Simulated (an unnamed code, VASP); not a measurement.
# EuS in two plane-wave programs, part 3 of 3

One calculation is typed for both programs; each brings its own data sets and cutoff. How far apart do they land?

VASP 6.6.1 and the unnamed code.

So far. Step 5 (VASP: single point, PBEsol, DFT+U): The run ends at a pressure of 2.21 GPa. Step 6 (unnamed code: single point, PBEsol, DFT+U): The run ends at a pressure of 2.03 GPa.

## 7. Side by side

The two programs side by side:

```tsv
quantity	unnamed code	VASP	difference
pressure (GPa)	2.03	2.21	-0.17
gap on the k mesh (eV)	0.469	0.227	+0.242
total moment (μB)	7.00	7.00	0.00
moment on Eu1 (μB)	6.84	6.73	+0.11
moment on S2 (μB)	-0.07	-0.07	0.00
```

The unnamed code's pressure holds a Pulay correction of 0.07 GPa; VASP's holds none.

## 8. The unnamed code: single point, PBEsol, DFT+U

With cell and atoms fixed, the geometry can't cause a difference; cores, projectors, grids and the points listed under the comparison can. The cell compared in this pair holds 52.32 Å³, against 49.24 Å³ for the pair before.

The cell is a member of a volume series, scaled by 1.02 from a relaxed one, so a pressure remains.

The input, input.yaml:

```yaml
crystal:
  lattice:
    - [0.0, 2.9685308213, 2.9685308213]
    - [2.9685308213, 0.0, 2.9685308213]
    - [2.9685308213, 2.9685308213, 0.0]
  atoms:
    - { symbol: Eu, position: [0.0, 0.0, 0.0], spin: 6.739 }
    - { symbol: S, position: [0.5, 0.5, 0.5], spin: -0.065 }
hamiltonian:
  xc: pbesol
  pseudopotentials: { kind: paw }
  hubbard: { sites: [{ species: Eu, l: f, u_eff: 7.0 }] }
magnetization:
  spin_polarized: true
kpoints:
  mp_grid: { grid: [7, 7, 7] }
scf:
  occupations: { method: gaussian, width: 0.05 }
  n_extra_bands: 9
output:
  forces: true
  stress: true
  eigenvalues: true
```

Run with:

```sh
dft run input.yaml --threads 2 --pin off --max-ram 4608MiB --backend cpu --events-out ev --progress --plain --runs-dir out
```

Numbers of over 12 decimals in the logs are rounded to 6 here.

Log:

```text
[...]
Crystal: 2 atoms, lattice volume = 52.318 Å³
Basis set: ecut = 420 eV, 965 PW (Γ), exchange–correlation on 60×60×60 points (8 copies of the dense FFT grid, shifted against one another)
Bands: 22, of which v1, the nominal top of the filled ones, is band 12 counted from 1 (11 counted from 0)
Symmetry: 48 space group operations
[...]
k-point 1 ↑: bands = [... 8 lower, 7.3170, 7.4838, 7.4838, 7.5166, 8.2208, 8.4123, 8.4123, 11.5346, ... 5 higher]
  k-point 2 ↑: bands = [... 8 lower, 7.3490, 7.4188, 7.4188, 7.5189, 7.6983, 7.8238, 7.8238, 11.9822, ... 5 higher]
  k-point 19 ↓: bands = [... 8 lower, 12.2588, 13.3630, 14.9644, 15.5222, 16.2046, 17.8337, 18.5393, 18.7724, ... 5 higher]
Occupation matrices written to <dir>
[key lines of the parts left out:]
SCF converged after 11 iterations (7 of them in the search for the orbital order of the open f shells)
Magnetization: 7.0000 μB (15.0000 up, 8.0000 down)
Free energy (F): -9553.412353 eV
Fermi energy:    9.204309 eV
P = ⅓ Tr σ = -1.3797 GPa (-13.797 kbar)
```

Run time: 14 s. Hardware: 2 threads of Arm Neoverse N1, shared host; peak memory 0.37 GiB.

The run ends at a pressure of -1.38 GPa.

## 9. VASP: single point, PBEsol, DFT+U

The same cell, functional, mesh and smearing now go to VASP, with its own data sets and cutoff.

The input, INCAR:

```
SYSTEM = EuS
PREC = Accurate
ENCUT = 450
EDIFF = 1E-06
NELM = 150
ISMEAR = 0
SIGMA = 0.05
LREAL = .FALSE.
ALGO = Normal
GGA = PS
NBANDS = 22
ISPIN = 2
MAGMOM = 6.739 -0.065
LDAU = .TRUE.
LDAUTYPE = 2
LDAUL = 3 -1
LDAUU = 7 0
LDAUJ = 0 0
LDAUPRINT = 1
LASPH = .TRUE.
LMAXMIX = 6
AMIX = 0.2
BMIX = 1E-04
AMIX_MAG = 0.8
BMIX_MAG = 1E-04
LORBIT = 11
LWAVE = .FALSE.
LCHARG = .FALSE.
KPAR = 4
ISIF = 2
```

The input, POSCAR:

```
EuS
1.0
    0.0000000000      2.9685308213      2.9685308213
    2.9685308213      0.0000000000      2.9685308213
    2.9685308213      2.9685308213      0.0000000000
Eu S
1 1
Direct
    0.0000000000      0.0000000000      0.0000000000
    0.5000000000      0.5000000000      0.5000000000
```

The input, KPOINTS:

```
Automatic mesh
0
Gamma
7 7 7
0 0 0
```

Potentials, in the order of the species: Eu and S (PBE family, release 64).

Run with:

```sh
mpirun -np 4 vasp_std
```

Log:

```text
[... set-up lines as in an earlier step ...]
 entering main loop
       N       E                     dE             d eps       ncg     rms          rms(c)
DAV:   1     0.138645621447E+03    0.13865E+03   -0.78674E+03  2486   0.373E+03
DAV:   2     0.658704668957E+01   -0.13206E+03   -0.11716E+03  2434   0.394E+02
DAV:   3    -0.104158153266E+02   -0.17003E+02   -0.16711E+02  2594   0.992E+01
DAV:   4    -0.127870204538E+02   -0.23712E+01   -0.23616E+01  3350   0.219E+01
[...]
DAV:  14    -0.195884496835E+02    0.43447E-05   -0.59321E-05  3086   0.123E-01    0.129E-01
DAV:  15    -0.195884520712E+02   -0.23878E-05   -0.31787E-05  2824   0.576E-02    0.101E-01
DAV:  16    -0.195884523379E+02   -0.26665E-06   -0.58261E-06  2988   0.237E-02
   1 F= -.19588452E+02 E0= -.19588452E+02  d E =-.282147E-11  mag=     7.0000
```

OUTCAR, selected parts (step 9):

```text
  Total       -0.3934140     -0.3934140     -0.3934140      0.0000000     -0.0000000      0.0000000
  in kB      -12.0477438    -12.0477438    -12.0477438      0.0000000     -0.0000000      0.0000000
  external PRESSURE =     -12.0477438 kB  Pullay stress =       0.0000000 kB

 POSITION                                       TOTAL-FORCE (eV/Angst)
 -----------------------------------------------------------------------------------
      0.00000      0.00000      0.00000         0.000000      0.000000      0.000000
      2.96853      2.96853      2.96853        -0.000000     -0.000000     -0.000000
 -----------------------------------------------------------------------------------
    total drift:                               -0.000000      0.000000      0.000000

  FREE ENERGIE OF THE ION-ELECTRON SYSTEM (eV)
  ---------------------------------------------------
  free  energy   TOTEN  =       -19.5884523379 eV

  energy  without entropy=      -19.5884523379  energy(sigma->0) =      -19.58845234

 magnetization (x)
# of ion       s       p       d       f       tot
--------------------------------------------------
    1       -0.013  -0.105   0.044   6.815   6.741
    2       -0.006  -0.057   0.000   0.000  -0.063
--------------------------------------------------
tot         -0.019  -0.162   0.044   6.815   6.678

[... 1 part as in an earlier step ...]

[... 2 further parts left out ...]
[key lines of the parts left out:]
E-fermi :   3.1890
```

The run ends at a pressure of -1.20 GPa.

## 10. Side by side

Compared:

```tsv
quantity	unnamed code	VASP	difference
pressure (GPa)	-1.38	-1.20	-0.17
gap on the k mesh (eV)	0.796	0.558	+0.238
total moment (μB)	7.00	7.00	0.00
moment on Eu1 (μB)	6.86	6.74	+0.12
moment on S2 (μB)	-0.07	-0.06	0.00
```

The unnamed code's pressure holds a Pulay correction of 0.07 GPa; VASP's holds none.

## 11. Results

```yaml
difference_in_moment_on_eu1_single_point_pbesol_dft_u: 0.12 μB
difference_in_moment_on_eu1_single_point_pbesol_dft_u_volume_scaled_by_0p96: 0.11 μB
difference_in_moment_on_eu1_single_point_pbesol_dft_u_volume_scaled_by_1p02: 0.12 μB
```

In words: The difference in moment on Eu1 is 0.12 μB (single point, PBEsol, DFT+U). 1 further run on this material is not shown. How closely two codes agree says nothing of how well the functional describes the real material.

[Lines on the potential files, build, host, timing and source positions are cut from VASP's logs without a mark.]

[Logs are printed without paths, hosts, clocks, repeated set-up lines and the standing remarks that a program may print on its own settings, such as how far it seeks lower states.]

[Hosts, paths, dates, database ids (printed as entryN), source tags and the programs' standing remarks are cut or masked in the printed files.]
